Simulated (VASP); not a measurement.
# Sn2Pt in VASP: notebook, part 2 of 2

VASP 6.6.1. Earlier steps stand in the parts before.

## 4. Single point, r2SCAN

POSCAR

```
Sn2Pt
1.0
    0.0000000000      3.2125000000      3.2125000000
    3.2125000000      0.0000000000      3.2125000000
    3.2125000000      3.2125000000      0.0000000000
Sn Pt
2 1
Direct
    0.2484435798      0.2484435798      0.2515564202
    0.7500000000      0.7500000000      0.7500000000
    0.0000000000      0.0000000000      0.0000000000
```

INCAR.step1

```
SYSTEM = Sn2Pt
  PREC = Accurate
  ENCUT = 520
  ISMEAR = 0
  SIGMA = 0.15
  LREAL = .False.
  LASPH = .True.
  NELM = 100
  NBANDS = 26
  GGA = PE
  ALGO = Normal
  EDIFF = 1E-4
  LWAVE = .True.
  LCHARG = .False.
```

INCAR.step2

```
SYSTEM = Sn2Pt
  PREC = Accurate
  ENCUT = 520
  EDIFF = 1E-6
  ISMEAR = 0
  SIGMA = 0.15
  LREAL = .False.
  LASPH = .True.
  NELM = 100
  ALGO = Normal
  ISIF = 2
  LWAVE = .False.
  LCHARG = .False.
  METAGGA = R2SCAN
  LMIXTAU = .True.
  NBANDS = 26
  ISTART = 1
```

KPOINTS

```
Automatic mesh
0
Gamma
  6 6 6
  0 0 0
```

Potentials or basis: VASP PAW PBE potentials, release 64 (Sn_d, Pt).

Launch:

```
cat potpaw_PBE.64/Sn_d/POTCAR potpaw_PBE.64/Pt/POTCAR > POTCAR
cp INCAR.step1 INCAR
mpirun -np 1 vasp_std > vasp.out
cp INCAR.step2 INCAR
mpirun -np 1 vasp_std > vasp.out
```

OUTCAR:

```text
SYSTEM = Sn2Pt
   PREC = Accurate
   ENCUT = 520
   EDIFF = 1E-6
   ISMEAR = 0
   LREAL = .False.
   LASPH = .True.
   NELM = 100
   ISIF = 2
   METAGGA = R2SCAN
   ISTART = 1

 ion  position               nearest neighbor table
   1  0.248  0.248  0.252-   3 2.78   3 2.78   3 2.79   3 2.79   2 3.20   2 3.21   2 3.21   2 3.21
                             2 3.21   2 3.22
   2  0.750  0.750  0.750-   3 2.78   3 2.78   3 2.78   3 2.78   1 3.20   1 3.21   1 3.21   1 3.21
                             1 3.21   1 3.22
   3  0.000  0.000  0.000-   1 2.78   1 2.78   2 2.78   2 2.78   2 2.78   2 2.78   1 2.79   1 2.79

  LATTYP: Found a face centered cubic cell.
 ALAT       =     6.4250000000

  Lattice vectors:

 A1 = (   0.0000000000,   3.2125000000,   3.2125000000)
 A2 = (   3.2125000000,   0.0000000000,   3.2125000000)
 A3 = (   3.2125000000,   3.2125000000,   0.0000000000)

Analysis of symmetry for initial positions (statically):
=====================================================================
 Subroutine PRICEL returns:
 Original cell was already a primitive cell.

 Routine SETGRP: Setting up the symmetry group for a
 face centered cubic supercell.

 Subroutine GETGRP returns: Found  4 space group operations
 (whereof  4 operations were pure point group operations)
 out of a pool of 48 trial point group operations.

The static configuration has the point symmetry C_2v.

Analysis of symmetry for dynamics (positions and initial velocities):
=====================================================================
 Subroutine PRICEL returns:
 Original cell was already a primitive cell.

 Routine SETGRP: Setting up the symmetry group for a
 face centered cubic supercell.

 Subroutine GETGRP returns: Found  4 space group operations
 (whereof  4 operations were pure point group operations)
 out of a pool of 48 trial point group operations.

[... 118 lines left out ...]
   EFERMI_NEDOS =   21; number of points for ismear=-14 and -15
   IALGO  =     38    algorithm
   IMIX   =      4    mixing-type and parameters
     AMIX     =   0.40;   BMIX     =  1.00
     AMIX_MAG =   1.60;   BMIX_MAG =  1.00
  volume/ion in A,a.u.               =      22.10       149.15
  Fermi-wavevector in a.u.,A,eV,Ry     =   1.359825  2.569696 25.158845  1.849123
  Thomas-Fermi vector in A             =   2.486539
   LORBIT       =      0    0 simple, 1 ext, 2 COOP (PROOUT), +10 PAW based schemes
   METAGGA = R2SCAN    functional components
   LHFCALC =     F    Hartree Fock is set to
   AEXX    =    0.0000 exact exchange contribution
   IVDW    =     0    specifies the selected vdW correction
   LEPSILON=     F    determine dielectric tensor
   LRPA    =     F    only Hartree local field effects (RPA)
 non-spin polarized calculation
 Gauss-broadening in eV      SIGMA  =   0.15
  energy-cutoff  :      520.00
  volume of cell :       66.31
 maximum number of plane-waves:      1820
 NGX is ok and might be reduce to    36
   NGX = 17   NGY = 17   NGZ = 17

 number of electron      38.0000011 magnetization

 Free energy of the ion-electron system (eV)
  ---------------------------------------------------
  ext. energy  EPLUGINS =         0.00000000
  ---------------------------------------------------
  free energy    TOTEN  =      -102.25901774 eV

  energy without entropy =     -102.23225653  energy(sigma->0) =     -102.24563713

 E-fermi :   9.5579     XC(G=0): -12.0874

 val. band max:        9.5571241075   @ k =   0.1667   0.1667   0.0000
 cond. band min:       9.5891848396   @ k =   0.5000   0.3333   0.0000
 fundamental gap:      0.0320607321
 Fermi energy:         9.5579170608

 k-point     1 :       0.0000    0.0000    0.0000
  band No.  band energies     occupation
      1     -13.1475      2.00000
      2     -13.1474      2.00000
      3     -13.0405      2.00000
      4     -13.0401      2.00000
      5     -13.0399      2.00000
      6     -12.8849      2.00000
[... 685 lines left out ...]
     25      14.8691      0.00000
     26      17.5930      0.00000

 [... further k-points ...]

------------------------ aborting loop because EDIFF is reached ----------------------------------------

  FORCE on cell =-STRESS in cart. coord.  units (eV):
  Direction    XX          YY          ZZ          XY          YZ          ZX
  --------------------------------------------------------------------------------------
  -------------------------------------------------------------------------------------
  Total        1.0721066      1.0721066      1.0724652      0.0919744      0.0000000      0.0000000
  in kB       25.9053308     25.9053308     25.9139964      2.2223792      0.0000000      0.0000000
  external PRESSURE =      25.9082193 kB  Pullay stress =       0.0000000 kB

 VOLUME and BASIS-vectors are now :
 -----------------------------------------------------------------------------
  energy-cutoff  :      520.00
  volume of cell :       66.31
      direct lattice vectors                 reciprocal lattice vectors
     0.000000000  3.212500000  3.212500000    -0.155642023  0.155642023  0.155642023
     3.212500000  0.000000000  3.212500000     0.155642023 -0.155642023  0.155642023
     3.212500000  3.212500000  0.000000000     0.155642023  0.155642023 -0.155642023

 POSITION                                       TOTAL-FORCE (eV/Angst)
 -----------------------------------------------------------------------------------
      1.60625      1.60625      1.59625         0.000000      0.000000      0.055163
      4.81875      4.81875      4.81875        -0.000000     -0.000000     -0.018246
      0.00000      0.00000      0.00000        -0.000000     -0.000000     -0.036916
 -----------------------------------------------------------------------------------
    total drift:                                0.000001      0.000001      0.000244

  FREE ENERGIE OF THE ION-ELECTRON SYSTEM (eV)
  ---------------------------------------------------
  free  energy   TOTEN  =      -102.2590177379 eV

  energy  without entropy=     -102.2322565286  energy(sigma->0) =     -102.24563713
```

OUTCAR.step1:

```text
SYSTEM = Sn2Pt
   PREC = Accurate
   ENCUT = 520
   ISMEAR = 0
   LREAL = .False.
   LASPH = .True.
[... 923 lines left out ...]
      1.60625      1.60625      1.59625        -0.000000     -0.000000      0.048127
      4.81875      4.81875      4.81875         0.000000      0.000000     -0.010401
      0.00000      0.00000      0.00000         0.000000      0.000000     -0.037726
 -----------------------------------------------------------------------------------
    total drift:                                0.000000      0.000000      0.000253

  FREE ENERGIE OF THE ION-ELECTRON SYSTEM (eV)
  ---------------------------------------------------
  free  energy   TOTEN  =       -15.0040991912 eV

  energy  without entropy=      -14.9709797252  energy(sigma->0) =      -14.98753946
```

OSZICAR.step1:

```text
N       E                     dE             d eps       ncg     rms          rms(c)
DAV:   1     0.344390283742E+03    0.34439E+03   -0.19152E+04  2514   0.224E+03
DAV:   2     0.237159307047E+02   -0.32067E+03   -0.31112E+03  2416   0.516E+02
DAV:   3    -0.141405760614E+02   -0.37857E+02   -0.37248E+02  2798   0.155E+02
DAV:   4    -0.153783100655E+02   -0.12377E+01   -0.12311E+01  2782   0.299E+01
DAV:   5    -0.154164724880E+02   -0.38162E-01   -0.38157E-01  3264   0.518E+00    0.802E+00
DAV:   6    -0.151181955950E+02    0.29828E+00   -0.13226E+00  2490   0.740E+00    0.384E+00
DAV:   7    -0.150316103155E+02    0.86585E-01   -0.19747E-01  2994   0.410E+00    0.238E+00
DAV:   8    -0.150033966647E+02    0.28214E-01   -0.65833E-02  2698   0.204E+00    0.280E-01
DAV:   9    -0.150035797238E+02   -0.18306E-03   -0.37656E-03  2832   0.685E-01    0.178E-01
DAV:  10    -0.150040342277E+02   -0.45450E-03   -0.10598E-03  2490   0.299E-01    0.414E-02
DAV:  11    -0.150040991912E+02   -0.64964E-04   -0.87584E-05  1956   0.763E-02
   1 F= -.15004099E+02 E0= -.14987539E+02  d E =-.331195E-01
```

It took 6.5 min on 1 thread of Intel Xeon 8259CL, shared host; peak memory 0.26 GiB.

What came out:

| Quantity | Value |
| --- | --- |
| Free energy | -102.2590 eV |
| Pressure | 2.6 GPa |
| Largest force | 0.055 eV/Å |
| Band gap on the k mesh | zero (bands 19 and 20 overlap by 3.28 eV) |

Forces in eV/Å, atoms in the order of the input:
```
Sn   0.000  0.000  0.055
Sn   0.000  0.000 -0.018
Pt   0.000  0.000 -0.037
```

Caveat: the PAW data sets were made with another functional, which shifts forces and pressure a little; spin-orbit coupling is left out, which moves the levels of the heavy elements.

## 5. Single point, r2SCAN

POSCAR, as its differences from that of step 4:

```diff
@@ -8,3 +8,3 @@
 Direct
-    0.2484435798      0.2484435798      0.2515564202
+    0.2515564202      0.2515564202      0.2484435798
     0.7500000000      0.7500000000      0.7500000000
```

INCAR.step1

```
PREC = Accurate ; ENCUT = 520
ISMEAR = 0 ; SIGMA = 0.15
LREAL = F ; LASPH = T
NELM = 60 ; NBANDS = 26
GGA = PE ; ALGO = Normal
EDIFF = 1E-4 ; LWAVE = T
LCHARG = F
```

INCAR.step2

```
PREC = Accurate ; ENCUT = 520
EDIFF = 1E-6 ; ISMEAR = 0
SIGMA = 0.15 ; LREAL = F
LASPH = T ; NELM = 60
ALGO = Normal ; ISIF = 2
LWAVE = F ; LCHARG = F
METAGGA = R2SCAN ; LMIXTAU = T
NBANDS = 26 ; ISTART = 1
```

KPOINTS

```
Automatic mesh
0
Gamma
  6 6 6
```

Launch:

```
cat potpaw_PBE.64/Sn_d/POTCAR potpaw_PBE.64/Pt/POTCAR > POTCAR
cp INCAR.step1 INCAR
mpirun -np 1 vasp_std > vasp.out
cp INCAR.step2 INCAR
mpirun -np 1 vasp_std > vasp.out
```

Wall time 5.9 min (1 thread of Intel Xeon 8259CL, shared host); peak memory 0.26 GiB.

Results (log left out):

- Free energy: -102.2590 eV
- Pressure: 2.6 GPa
- Largest force: 0.055 eV/Å
- Band gap on the k mesh: zero (bands 19 and 20 overlap by 3.28 eV)

Forces on the atoms (eV/Å):
```
Sn   0.000  0.000 -0.055
Sn   0.000  0.000  0.018
Pt   0.000  0.000  0.037
```

Stress tensor (GPa, compression positive):
```
 2.59 -0.22  0.00
-0.22  2.59  0.00
 0.00  0.00  2.59
```

Levels at points of the mesh, in eV from the Fermi level:
```csv
k point,band 17,band 18,band 19,band 20,band 21,band 22
"(0.00, 0.00, 0.00)",-2.72,2.51,2.52,2.52,2.77,2.80
"(0.50, 0.00, 0.00)",-3.86,-0.80,-0.76,0.99,1.17,2.92
"(0.00, 0.00, 0.50)",-3.86,-0.78,-0.74,0.97,1.17,2.91
"(0.50, 0.50, 0.00)",-3.80,-3.62,-3.62,-0.50,2.25,7.58
"(0.00, 0.50, 0.50)",-3.80,-3.62,-3.62,-0.50,2.25,7.60
```

Caveat: the PAW data sets were made with another functional, which shifts forces and pressure a little; spin-orbit coupling is left out, which moves the levels of the heavy elements.

## 6. Single point, r2SCAN

POSCAR, as its differences from that of step 5:

```diff
@@ -8,3 +8,3 @@
 Direct
-    0.2515564202      0.2515564202      0.2484435798
+    0.2531128405      0.2531128405      0.2468871595
     0.7500000000      0.7500000000      0.7500000000
```

INCAR.step1

```
PREC     = Accurate       # precision mode
ENCUT    = 520            # plane-wave cutoff, eV
ISMEAR   = 0              # smearing method
SIGMA    = 0.15           # smearing width, eV
LREAL    = False          # projectors in reciprocal space
LASPH    = True           # aspherical terms in the spheres
NELM     = 60             # most SCF steps
NBANDS   = 26             # bands
GGA      = PE             # functional
ALGO     = Normal         # electronic algorithm
EDIFF    = 1E-4           # SCF threshold, eV
LWAVE    = True           # write WAVECAR
LCHARG   = False          # write CHGCAR
```

INCAR.step2

```
PREC     = Accurate       # precision mode
ENCUT    = 520            # plane-wave cutoff, eV
EDIFF    = 1E-6           # SCF threshold, eV
ISMEAR   = 0              # smearing method
SIGMA    = 0.15           # smearing width, eV
LREAL    = False          # projectors in reciprocal space
LASPH    = True           # aspherical terms in the spheres
NELM     = 60             # most SCF steps
ALGO     = Normal         # electronic algorithm
ISIF     = 2              # what is computed and relaxed
LWAVE    = False          # write WAVECAR
LCHARG   = False          # write CHGCAR
METAGGA  = R2SCAN         # meta-GGA
LMIXTAU  = True         
NBANDS   = 26             # bands
ISTART   = 1
```

KPOINTS is that of step 5.

Potentials or basis: VASP PAW PBE potentials, release 64 (Sn_d, Pt).

Launch:

```
cat potpaw_PBE.64/Sn_d/POTCAR potpaw_PBE.64/Pt/POTCAR > POTCAR
cp INCAR.step1 INCAR
mpirun -np 1 vasp_std > vasp.out
cp INCAR.step2 INCAR
mpirun -np 1 vasp_std > vasp.out
```

It took 6.9 min on 1 thread of Intel Xeon 8259CL, shared host; peak memory 0.26 GiB.

Results (log left out):

```yaml
Free_energy: -102.2582 eV
Pressure: 2.6 GPa
Largest_force: 0.110 eV/Å
Band_gap_on_the_k_mesh: zero (bands 19 and 20 overlap by 3.28 eV)
```

Forces on the atoms (eV/Å):
```
Sn   0.000  0.000 -0.110
Sn   0.000  0.000  0.037
Pt   0.000  0.000  0.074
```

Stress tensor (GPa, compression positive):
```
 2.61 -0.44  0.00
-0.44  2.61  0.00
 0.00  0.00  2.61
```

Levels at points of the mesh, in eV from the Fermi level:
| k point | band 15 | band 16 | band 17 | band 18 | band 19 | band 20 | band 21 | band 22 | band 23 | band 24 |
| --- | --- | --- | --- | --- | --- | --- | --- | --- | --- | --- |
| (0.00, 0.00, 0.00) | -3.93 | -3.92 | -2.72 | 2.51 | 2.52 | 2.53 | 2.75 | 2.80 | 2.85 | 4.23 |
| (0.50, 0.00, 0.00) | -4.37 | -3.87 | -3.86 | -0.82 | -0.75 | 1.00 | 1.17 | 2.90 | 2.97 | 8.36 |
| (0.00, 0.00, 0.50) | -4.33 | -3.87 | -3.86 | -0.79 | -0.72 | 0.95 | 1.17 | 2.89 | 2.96 | 8.37 |
| (0.50, 0.50, 0.00) | -4.18 | -3.80 | -3.80 | -3.62 | -3.62 | -0.50 | 2.25 | 7.57 | 7.62 | 8.07 |
| (0.00, 0.50, 0.50) | -4.19 | -3.80 | -3.80 | -3.62 | -3.62 | -0.50 | 2.25 | 7.60 | 7.60 | 8.07 |

Caveat: the PAW data sets were made with another functional, which shifts forces and pressure a little; spin-orbit coupling is left out, which moves the levels of the heavy elements.

## 7. Summary

```tsv
cell	gap on the mesh (eV)	pressure (GPa)	largest force (eV/Å)
as given, atomic positions A	none	2.6	-
as given, atomic positions B	none	2.6	0.11
as given, atomic positions C	none	2.6	0.06
as given, atomic positions D	none	2.6	0.06
as given, atomic positions E	none	2.6	0.11
```

Alike in all rows: task single point; level r2SCAN; potentials or basis VASP PAW PBE potentials, release 64 (Sn_d, Pt); no spin polarisation; k mesh 6 × 6 × 6; cutoff (eV) 520; smearing gaussian 0.15 eV.

Caveats: the PAW data sets were made with another functional, which shifts forces and pressure a little; spin-orbit coupling is left out, which moves the levels of the heavy elements.

Total energies depend on the potentials used, so only differences within one code and one set of settings carry meaning.

The gap in the log of VASP goes by the Fermi energy; the results here count the filled bands.